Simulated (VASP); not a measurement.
# A VASP study of NbB2 (LDA): structure first, properties next, part 3 of 4

What structure and properties does LDA give NbB2, and how near are they to the measured ones? The start is a cell from a database of measured crystal structures.

VASP 6.6.1; LDA; plane waves and PAW (Nb_sv, B).

Still holding for the runs below: This run has no spin polarisation. Its electron count is odd, so without a moment it is a metal by construction.

So far. Step 4 (Density, ELF and potential (LDA)): In this run the pressure is 0.06 GPa, small enough to go on. Step 5 (Bands along the symmetry lines (LDA)): There is no gap at this level. The relaxed cell has a = 3.075, c = 3.272 Å (conventional setting).

The database entry behind the starting cell differs from later determinations by our own check (an axis about 1.2 % long against later determinations), so it need not match the best structure at ambient conditions.

**6. Total and projected DOS (LDA)**

A density of states needs more k-points than a total energy; ISMEAR = -5 takes tetrahedra, and LORBIT projects the states on the PAW spheres. The mesh is finer than in the run before.

Input file INCAR:

```
SYSTEM = NbB2
PREC = Accurate
ENCUT = 420
EDIFF = 1E-06
NELM = 100
ISMEAR = -5
SIGMA = 0.05
LREAL = .FALSE.
ALGO = Normal
GGA = CA
NBANDS = 22
LORBIT = 11
LWAVE = .FALSE.
LCHARG = .FALSE.
KPAR = 2
NEDOS = 2001
```

Input file POSCAR:

```
NbB2
1.0
    3.0749110978      0.0000000000      0.0000000000
   -1.5374555489      2.6629511251      0.0000000000
    0.0000000000      0.0000000000      3.2721003933
Nb B
1 2
Direct
    0.0000000000      0.0000000000      0.0000000000
    0.3333333333      0.6666666667      0.5000000000
    0.6666666667      0.3333333333      0.5000000000
```

Input file KPOINTS:

```
Automatic mesh
0
Gamma
15 15 12
0 0 0
```

The projector-augmented-wave data sets are Nb_sv and B (LDA family, release 64).

Command:

```console
$ mpirun -np 2 vasp_std
```

The program printed:

```text
[... set-up lines as in an earlier step ...]
 entering main loop
       N       E                     dE             d eps       ncg     rms          rms(c)
DAV:   1     0.121880142014E+03    0.12188E+03   -0.81375E+03  8364   0.731E+02
DAV:   2    -0.270954640315E+02   -0.14898E+03   -0.14217E+03  9674   0.281E+02
DAV:   3    -0.318996251577E+02   -0.48042E+01   -0.47314E+01 12014   0.494E+01
DAV:   4    -0.320328842895E+02   -0.13326E+00   -0.13299E+00 10720   0.680E+00
DAV:   5    -0.320380293058E+02   -0.51450E-02   -0.51502E-02 12170   0.125E+00    0.123E+01
DAV:   6    -0.285581860435E+02    0.34798E+01   -0.88280E+00 12974   0.198E+01    0.288E+00
DAV:   7    -0.285584961935E+02   -0.31015E-03   -0.29500E-01 10622   0.401E+00    0.213E+00
DAV:   8    -0.285525116924E+02    0.59845E-02   -0.30883E-02 15060   0.120E+00    0.242E-01
DAV:   9    -0.285522184633E+02    0.29323E-03   -0.13837E-03 10170   0.265E-01    0.102E-01
DAV:  10    -0.285522333438E+02   -0.14881E-04   -0.20578E-04 11302   0.104E-01    0.241E-02
DAV:  11    -0.285522231101E+02    0.10234E-04   -0.70460E-06 11320   0.261E-02    0.133E-02
DAV:  12    -0.285522233587E+02   -0.24856E-06   -0.51367E-07  7818   0.543E-03
   1 F= -.28552223E+02 E0= -.28552223E+02  d E =0.000000E+00
 -----------------------------------------------------------------------------
|                                                                             |
|           W    W    AA    RRRRR   N    N  II  N    N   GGGG   !!!           |
|           W    W   A  A   R    R  NN   N  II  NN   N  G    G  !!!           |
|           W    W  A    A  R    R  N N  N  II  N N  N  G       !!!           |
|           W WW W  AAAAAA  RRRRR   N  N N  II  N  N N  G  GGG   !            |
|           WW  WW  A    A  R   R   N   NN  II  N   NN  G    G                |
|           W    W  A    A  R    R  N    N  II  N    N   GGGG   !!!           |
|                                                                             |
|     Tetrahedron method does not include variations of the Fermi             |
|     occupations, so forces and stress will be inaccurate. We suggest        |
|     using a different smearing scheme ISMEAR = 1 or 2 for metals in         |
|     relaxations.                                                            |
|                                                                             |
 -----------------------------------------------------------------------------
```

Elapsed: 14 s, on 2 MPI ranks of Intel Xeon 6975P-C (Granite Rapids), shared host; peak memory 0.36 GiB; 27 s of CPU time.

Parts of OUTCAR (step 6):

```text
   k-points           NKPTS =    189   k-points in BZ     NKDIM =    189   number of bands    NBANDS=     22

   NELECT =      19.0000    total number of electrons

 E-fermi :  13.0012

 k-point     1 :       0.0000    0.0000    0.0000
  band No.  band energies     occupation
    ...
      5      -1.3816      2.00000
      6       8.4703      2.00000
      7       8.4703      2.00000
      8       8.5358      2.00000
      9       9.8284      2.00000
     10      14.2643      0.00000
     11      14.2643      0.00000
     12      16.1966      0.00000
     13      16.1966      0.00000
     14      17.2783      0.00000
    ...

  Total        0.0221800      0.0221800      0.0045945      0.0000000      0.0000000      0.0000000
  in kB        1.3263246      1.3263246      0.2747422      0.0000000      0.0000000      0.0000000
  external PRESSURE =       0.9757971 kB  Pullay stress =       0.0000000 kB

 POSITION                                       TOTAL-FORCE (eV/Angst)
 -----------------------------------------------------------------------------------
      0.00000      0.00000      0.00000         0.000000      0.000000      0.000000
     -0.00000      1.77530      1.63605        -0.000000     -0.000000      0.000000
      1.53746      0.88765      1.63605         0.000000      0.000000     -0.000000
 -----------------------------------------------------------------------------------
    total drift:                               -0.000000      0.000000      0.000000

  FREE ENERGIE OF THE ION-ELECTRON SYSTEM (eV)
  ---------------------------------------------------
  free  energy   TOTEN  =       -28.5522233587 eV

  energy  without entropy=      -28.5522233587  energy(sigma->0) =      -28.55222336

[... 6 parts as in an earlier step ...]

[... 10 further parts left out ...]
```

With tetrahedra the forces and stress of a metal are not exact derivatives of the energy.

Numbers from this step:

```yaml
irreducible_k_points: 189
fermi_energy: 13.00 eV
pressure: 0.09758 GPa
dos_at_the_fermi_level: 0.9891 states/eV/cell
```

The density of states has structure finer than the step of the table below, so its rows give means over 0.5 eV, whole bins alone (the curve runs from -12.0 to 6.62 eV). Peaks (eV: height): total -6.38: 2.08, -4.77: 3.92, 2.58: 2.30, 5.44: 2.14; Nb d -4.77: 1.02, 2.58: 1.54, 5.44: 0.82; B p -6.38: 0.889, -4.77: 1.20, 2.58: 0.298, 5.44: 0.481; B s -11.42: 0.494, -9.12: 0.235, 5.44: 0.211.

States under -12.0 eV and over 6.6 eV are left out. Table of density of states by energy, zero at the Fermi level; means over each step; values in states/eV/cell:

| energy (eV) | total | Nb d | B p | B s |
| --- | --- | --- | --- | --- |
| -11.5 | 1.01 | 0.0919 | 0.0818 | 0.435 |
| -11.0 | 0.737 | 0.0748 | 0.0842 | 0.289 |
| -10.5 | 0.408 | 0.0363 | 0.0586 | 0.147 |
| -10.0 | 0.211 | 0.0177 | 0.0361 | 0.0710 |
| -9.5 | 0.538 | 0.0500 | 0.106 | 0.168 |
| -9.0 | 0.680 | 0.0703 | 0.152 | 0.191 |
| -8.5 | 0.640 | 0.0702 | 0.163 | 0.151 |
| -8.0 | 0.609 | 0.0736 | 0.171 | 0.109 |
| -7.5 | 0.665 | 0.0864 | 0.204 | 0.0802 |
| -7.0 | 0.814 | 0.112 | 0.275 | 0.0628 |
| -6.5 | 1.29 | 0.191 | 0.526 | 0.0418 |
| -6.0 | 1.16 | 0.216 | 0.438 | 0.0434 |
| -5.5 | 1.29 | 0.271 | 0.457 | 0.0347 |
| -5.0 | 2.21 | 0.560 | 0.705 | 0.0234 |
| -4.5 | 2.04 | 0.568 | 0.643 | 0.0115 |
| -4.0 | 1.73 | 0.546 | 0.432 | 0.00761 |
| -3.5 | 1.04 | 0.420 | 0.219 | 0.00220 |
| -3.0 | 0.690 | 0.324 | 0.126 | 9.6e-4 |
| -2.5 | 0.373 | 0.192 | 0.0567 | 6.4e-4 |
| -2.0 | 0.141 | 0.0819 | 0.0152 | 2.8e-4 |
| -1.5 | 0.314 | 0.178 | 0.0446 | 3.9e-4 |
| -1.0 | 0.598 | 0.347 | 0.0812 | 0.00101 |
| -0.5 | 0.694 | 0.403 | 0.0985 | 0.00303 |
| 0.0 | 0.985 | 0.566 | 0.146 | 0.0103 |
| 0.5 | 1.30 | 0.733 | 0.190 | 0.0282 |
| 1.0 | 1.33 | 0.788 | 0.187 | 0.0247 |
| 1.5 | 1.37 | 0.857 | 0.177 | 0.0286 |
| 2.0 | 1.58 | 1.05 | 0.184 | 0.0331 |
| 2.5 | 2.03 | 1.35 | 0.266 | 0.0467 |
| 3.0 | 1.70 | 1.12 | 0.215 | 0.0594 |
| 3.5 | 1.17 | 0.679 | 0.167 | 0.0737 |
| 4.0 | 0.990 | 0.513 | 0.152 | 0.0749 |
| 4.5 | 0.822 | 0.377 | 0.162 | 0.0505 |
| 5.0 | 0.956 | 0.379 | 0.218 | 0.0737 |
| 5.5 | 1.68 | 0.600 | 0.415 | 0.148 |
| 6.0 | 1.27 | 0.432 | 0.321 | 0.0974 |

The finer mesh and the other smearing move the Fermi level by +0.10 eV from the 10×10×8 run, one measure of the sampling error in the zero of the bands above. Of the states within 0.3 eV of the Fermi level, the largest shares in the PAW spheres are Nb d 57 % and B p 15 %. The rest lies in smaller channels or between the spheres.

[end of part 3 of 4]

[Lines on the potential files, build, host, timing and source positions are cut from VASP's logs without a mark.]

[Logs are printed without paths, hosts, clocks, repeated set-up lines and the standing remarks that a program may print on its own settings, such as how far it seeks lower states.]

[Hosts, paths, dates, database ids (printed as entryN), source tags and the programs' standing remarks are cut or masked in the printed files.]

[A measured line is paired with the nearest computed mode of its activity, which favours agreement.]

[In band tables of VASP the shares of atoms and orbitals are scaled to a sum of 1 inside the atoms' spheres.]
